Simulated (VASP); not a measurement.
# Ti8Bi4O21 (a cell with a defect) (V_O hop (2.6 A)) in VASP: notebook, part 2 of 2

VASP 6.6.1. The steps go on from the part before.

### 3 Single point, PBEsol

INCAR

```
  PREC = Accurate
  ENCUT = 520
  EDIFF = 1E-6
  ISMEAR = 0
  SIGMA = 0.01
  LREAL = Auto
  LASPH = True
  NELM = 100
  ALGO = Normal
  ISIF = 2
  LWAVE = False
  LCHARG = False
  GGA = PS
  NBANDS = 163
  NELECT = 280.0
```

KPOINTS

```
Automatic mesh
0
Gamma
  1 1 1
  0.25 0.25 0.25
```

POSCAR

```
Ti8Bi4O21
1.0
    0.0000000000     -7.5311392200      0.0000000000
   -7.3371403700     -1.8827848000      0.0057285300
   -0.4549366300     -1.8827848000     -7.4358350600
Ti Bi O
8 4 21
Direct
    0.1788546289      0.7047711201      0.5219064532
    0.3141299326      0.3033134401      0.4663983954
    0.1745303558      0.1017474117      0.2372571270
    0.3193806237      0.9180891408      0.7985048422
    0.7098288954      0.6964522272      0.5223985761
    0.8115293088      0.2881031675      0.4648770958
    0.6680269141      0.0964279174      0.2241011772
    0.8323942181      0.8961999714      0.7848807647
    0.4436153306      0.3500589061      0.8559866204
    0.0512921084      0.6353113833      0.1262180230
    0.9282973064      0.3539175584      0.8632591196
    0.5510532172      0.6387726434      0.1287991491
    0.1264429097      0.3604643355      0.0430973695
    0.3577214413      0.6278184950      0.9491312570
    0.2511421601      0.8878949249      0.3707929655
    0.2931863654      0.1409581430      0.6769147570
    0.2516655110      0.5419291531      0.3287858644
    0.2856150828      0.4886579800      0.6429902295
    0.1108626284      0.8416414174      0.7464880976
    0.3993162812      0.1771957864      0.2352759384
    0.0756425250      0.2651889851      0.4420180271
    0.2685597057     -0.0116245231      0.0194153592
    0.6630473943      0.3539643508      0.0538335899
    0.8364938964      0.6405767031      0.9295730079
    0.6483443354      0.8789663632      0.3500474613
    0.7936289254      0.1118981361      0.6600956009
    0.8000581806      0.5297626464      0.3292284917
    0.6854277795      0.4672833960      0.6564323721
    0.5816776583      0.8373109008      0.7286649740
    0.9084711966      0.1230185085      0.2622187958
    0.9269103671      0.7311365554      0.5563180604
    0.5781649703      0.2709053815      0.4207733045
    0.7664641782     -0.0065990440      0.0004552545
```

Potentials or basis: VASP PAW PBE potentials, release 64 (Ti_sv, Bi_d, O).

The run is started by

```console
cat potpaw_PBE.64/Ti_sv/POTCAR potpaw_PBE.64/Bi_d/POTCAR potpaw_PBE.64/O/POTCAR > POTCAR
mpirun -np 1 vasp_std > vasp.out
```

OUTCAR:

```text
PREC = Accurate
   ENCUT = 520
   EDIFF = 1E-6
   ISMEAR = 0
   LREAL = Auto
   LASPH = True
   NELM = 100
   ISIF = 2
   GGA = PS
   NELECT = 280.0

 ion  position               nearest neighbor table
   1  0.179  0.705  0.522-  15 1.80  31 1.81  18 1.88  17 1.93  19 2.01
   2  0.314  0.303  0.466-  32 1.89  16 1.91  21 1.94  17 1.99  18 2.00  20 2.00
   3  0.175  0.102  0.237-  15 1.86  22 1.87  20 1.91  30 1.93  21 2.00  13 2.33
   4  0.319  0.918  0.799-  22 1.76  16 1.82  29 1.88  19 1.94  14 2.35
   5  0.710  0.696  0.522-  31 1.80  25 1.85  29 1.93  28 1.94  27 1.94
[... 431 lines left out ...]
  Total      -23.8701648    -20.7417681    -16.3999473      0.8432092     -0.5801498      5.3928264
  in kB      -93.0739196    -80.8757571    -63.9462438      3.2878190     -2.2621050     21.0275669
  external PRESSURE =     -79.2986402 kB  Pullay stress =       0.0000000 kB

 VOLUME and BASIS-vectors are now :
 -----------------------------------------------------------------------------
  energy-cutoff  :      520.00
  volume of cell :      410.90
      direct lattice vectors                 reciprocal lattice vectors
     0.000000000 -7.531139220  0.000000000     0.034097841 -0.132782036  0.031534810
    -7.337140370 -1.882784800  0.005728530    -0.136286371  0.000000000  0.008338225
    -0.454936630 -1.882784800 -7.435835060    -0.000104994  0.000000000 -0.134477463

 POSITION                                       TOTAL-FORCE (eV/Angst)
 -----------------------------------------------------------------------------------
     -5.40844     -3.65655     -3.87677         0.003276     -0.045448     -0.044371
     -2.43764     -3.81496     -3.46632        -0.020165      0.031824      0.003396
     -0.85447     -1.95269     -1.76362        -0.049787      0.021485      0.027524
     -7.09942     -5.63728     -5.93229         0.111704      0.007662      0.047469
     -5.34763     -7.64065     -3.88048        -0.002332      0.072696     -0.024022
     -2.32534     -7.52944     -3.45510        -0.050192      0.011514      0.033104
[... 25 lines left out ...]
     -2.17910     -5.65652     -3.12725        -0.015491     -0.013206     -0.015732
     -7.28893     -7.64357      0.00231         0.044775      0.058002     -0.060971
 -----------------------------------------------------------------------------------
    total drift:                                0.037422     -0.007329     -0.009868

  FREE ENERGIE OF THE ION-ELECTRON SYSTEM (eV)
  ---------------------------------------------------
  free  energy   TOTEN  =      -290.6058260933 eV

  energy  without entropy=     -290.6058260933  energy(sigma->0) =     -290.60582609
```

OSZICAR:

```text
N       E                     dE             d eps       ncg     rms          rms(c)
DAV:   1     0.475108109895E+04    0.47511E+04   -0.13540E+05   334   0.211E+03
DAV:   2     0.804921174760E+03   -0.39462E+04   -0.38295E+04   326   0.652E+02
DAV:   3    -0.231862426935E+03   -0.10368E+04   -0.98257E+03   398   0.290E+02
[... 11 lines left out ...]
DAV:  15    -0.290605803441E+03   -0.20014E-04   -0.72848E-04   444   0.102E-01    0.358E-02
DAV:  16    -0.290605828909E+03   -0.25468E-04   -0.21391E-04   452   0.556E-02    0.291E-02
DAV:  17    -0.290605824007E+03    0.49018E-05   -0.93795E-05   436   0.353E-02    0.103E-02
DAV:  18    -0.290605825725E+03   -0.17172E-05   -0.20163E-05   396   0.157E-02    0.572E-03
DAV:  19    -0.290605826093E+03   -0.36880E-06   -0.25697E-06   252   0.818E-03
   1 F= -.29060583E+03 E0= -.29060583E+03  d E =-.160916E-14
```

stdout:

```text
POSCAR found type information on POSCAR TiBiO
 POSCAR found :  3 types and      33 ions
 scaLAPACK will be used
 -----------------------------------------------------------------------------
|                                                                             |
|                                                                             |
|     You enforced a specific xc type in the INCAR file but a different       |
|     I HOPE YOU KNOW WHAT YOU ARE DOING!                                     |
|                                                                             |
 -----------------------------------------------------------------------------

 LDA part: xc-table for (Slater+PW92), standard interpolation
 POSCAR, INCAR and KPOINTS ok, starting setup
 FFT: planning ... GRIDC
 FFT: planning ... GRID_SOFT
 FFT: planning ... GRID
 WAVECAR not read
 entering main loop
 the old and the new charge density differ
 old charge density:   282.00000 new  280.00000
    0.676E+01
```

Wall time 2.9 min (1 thread of Intel Xeon Platinum 8488C (Sapphire Rapids), shared host); peak memory 0.45 GiB.

Results:

- Free energy: -290.6058 eV
- Largest force: 0.208 eV/Å

Forces on the atoms (eV/Å):
```
Ti   0.003 -0.045 -0.044
Ti  -0.020  0.032  0.003
Ti  -0.050  0.021  0.028
Ti   0.112  0.008  0.047
Ti  -0.002  0.073 -0.024
Ti  -0.050  0.012  0.033
Ti  -0.035  0.005  0.030
Ti   0.108  0.064  0.036
Bi   0.062 -0.034  0.026
Bi  -0.056  0.012  0.013
Bi   0.079 -0.049  0.043
Bi  -0.005 -0.007 -0.014
O    0.048 -0.003 -0.006
O   -0.019 -0.001  0.039
O   -0.022 -0.049  0.030
O   -0.022 -0.004  0.028
O   -0.006 -0.034  0.067
O    0.036  0.012 -0.051
O    0.008  0.001 -0.001
O   -0.005  0.002  0.044
O   -0.039 -0.007 -0.013
O   -0.022  0.074 -0.060
O    0.036  0.013 -0.011
O    0.033 -0.069  0.005
O   -0.001  0.088 -0.069
O   -0.096 -0.048 -0.019
O   -0.025 -0.018  0.029
O   -0.017  0.060 -0.040
O   -0.050 -0.168 -0.112
O    0.022  0.022  0.008
O   -0.032 -0.008  0.031
O   -0.015 -0.013 -0.016
O    0.045  0.058 -0.061
```

Caveat: the k points lie up to 0.88 Å⁻¹ apart; the cell carries a net charge on a neutralising background, which shifts energy and pressure; the cell is charged against a uniform background, so pressure and absolute levels hang on convention; the PAW data sets were made with another functional, which shifts forces and pressure a little; spin-orbit coupling is left out, which moves the levels of the heavy elements.

### 4 Single point, PBEsol

INCAR

```
SYSTEM = Ti8Bi4O21
  ALGO = Normal
  EDIFF = 1E-7
  ENCUT = 520
  GGA = PS
  ISIF = 2
  ISMEAR = 0
  LASPH = .True.
  LCHARG = .True.
  LELF = .True.
  LREAL = Auto
  LVHAR = .True.
  LWAVE = .False.
  NBANDS = 163
  NELECT = 280.0
  NELM = 60
  PREC = Accurate
  SIGMA = 0.01
```

KPOINTS is that of step 3.

POSCAR

```
Ti8Bi4O21
1.0
    0.0000000000     -7.5311392200      0.0000000000
   -7.3371403700     -1.8827848000      0.0057285300
   -0.4549366300     -1.8827848000     -7.4358350600
Ti Bi O
8 4 21
Direct
    0.1788138313      0.7017254692      0.5213049811
    0.3151366765      0.3007354476      0.4677548310
    0.1768605947      0.0994928942      0.2355529586
    0.3145215253      0.9203984552      0.7987691338
    0.7132384443      0.6911239076      0.5164145107
    0.8140720932      0.2817447868      0.4667659994
    0.6711351391      0.0980539484      0.2225264132
    0.8416616777      0.8948800994      0.7880242502
    0.4391906585      0.3511209586      0.8591421616
    0.0512178835      0.6336214923      0.1305460264
    0.9191501380      0.3593861271      0.8624355842
    0.5471699586      0.6408617570      0.1346128831
    0.1258704230      0.3623942458      0.0410662668
    0.3534625930      0.6281008036      0.9544741158
    0.2500310167      0.8851146535      0.3713935804
    0.2888476578      0.1463834848      0.6817473117
    0.2433793604      0.5392133143      0.3311103433
    0.2925421469      0.4907388926      0.6401855574
    0.1094696970      0.8420644593      0.7474642386
    0.4004501288      0.1754548214      0.2378756500
    0.0767117934      0.2596790235      0.4445532415
    0.2878748504     -0.0141933973      0.0205390103
    0.6589416063      0.3577753674      0.0554800535
    0.8210305147      0.6501464295      0.9288884608
    0.6668999251      0.8727581021      0.3340977309
    0.7841939629      0.1002438839      0.6523689957
    0.7980279929      0.5226268193      0.3257479306
    0.6970182637      0.4592468215      0.6569191987
    0.5612562745      0.8269359946      0.7062885453
    0.9126006743      0.1231065287      0.2583461311
    0.9257213112      0.7256995500      0.5633038062
    0.5788470279      0.2700505345      0.4190964387
    0.7799140427      0.0078838342     -0.0066246544
```

The run is started by

```console
cat potpaw_PBE.64/Ti_sv/POTCAR potpaw_PBE.64/Bi_d/POTCAR potpaw_PBE.64/O/POTCAR > POTCAR
mpirun -np 1 vasp_std > vasp.out
```

Run time: 4.3 min. Hardware: 1 thread of Intel Xeon Platinum 8488C (Sapphire Rapids), shared host; peak memory 0.45 GiB.

Results (log left out):

| Property | Result |
| --- | --- |
| Free energy | -290.3951 eV |
| Largest force | 0.372 eV/Å |

Forces in eV/Å, atoms in the order of the input:
```
Ti   0.017 -0.030 -0.025
Ti  -0.002  0.034  0.004
Ti  -0.053  0.036  0.023
Ti   0.100  0.040  0.020
Ti  -0.017  0.076 -0.049
Ti  -0.047  0.023  0.021
Ti  -0.042  0.019  0.033
Ti   0.120  0.082  0.038
Bi   0.056 -0.051  0.021
Bi  -0.052  0.065  0.016
Bi   0.071 -0.031  0.062
Bi  -0.019 -0.015 -0.002
O    0.044  0.008 -0.002
O   -0.020 -0.003  0.048
O   -0.017 -0.079  0.016
O   -0.026  0.007  0.023
O    0.002 -0.033  0.072
O    0.025 -0.024 -0.035
O    0.012  0.000  0.013
O   -0.006  0.004  0.042
O   -0.045 -0.019 -0.001
O   -0.027  0.073 -0.046
O    0.048  0.014 -0.010
O    0.054 -0.081  0.001
O    0.014  0.099 -0.067
O   -0.104 -0.039 -0.003
O   -0.017  0.000  0.031
O   -0.028  0.060 -0.046
O   -0.111 -0.304 -0.183
O    0.028  0.035  0.002
O   -0.003 -0.004  0.045
O   -0.008 -0.017 -0.005
O    0.054  0.054 -0.056
```

Levels at points of the mesh, in eV from the Fermi level:
| k point | band 138 | band 139 | band 140 | band 141 | band 142 | band 143 |
| --- | --- | --- | --- | --- | --- | --- |
| (0.25, 0.25, 0.25) | -0.27 | -0.16 | -0.07 | 2.64 | 2.82 | 2.92 |

Caveat: the k points lie up to 0.88 Å⁻¹ apart; the cell carries a net charge on a neutralising background, which shifts energy and pressure; the cell is charged against a uniform background, so pressure and absolute levels hang on convention; the PAW data sets were made with another functional, which shifts forces and pressure a little; spin-orbit coupling is left out, which moves the levels of the heavy elements.
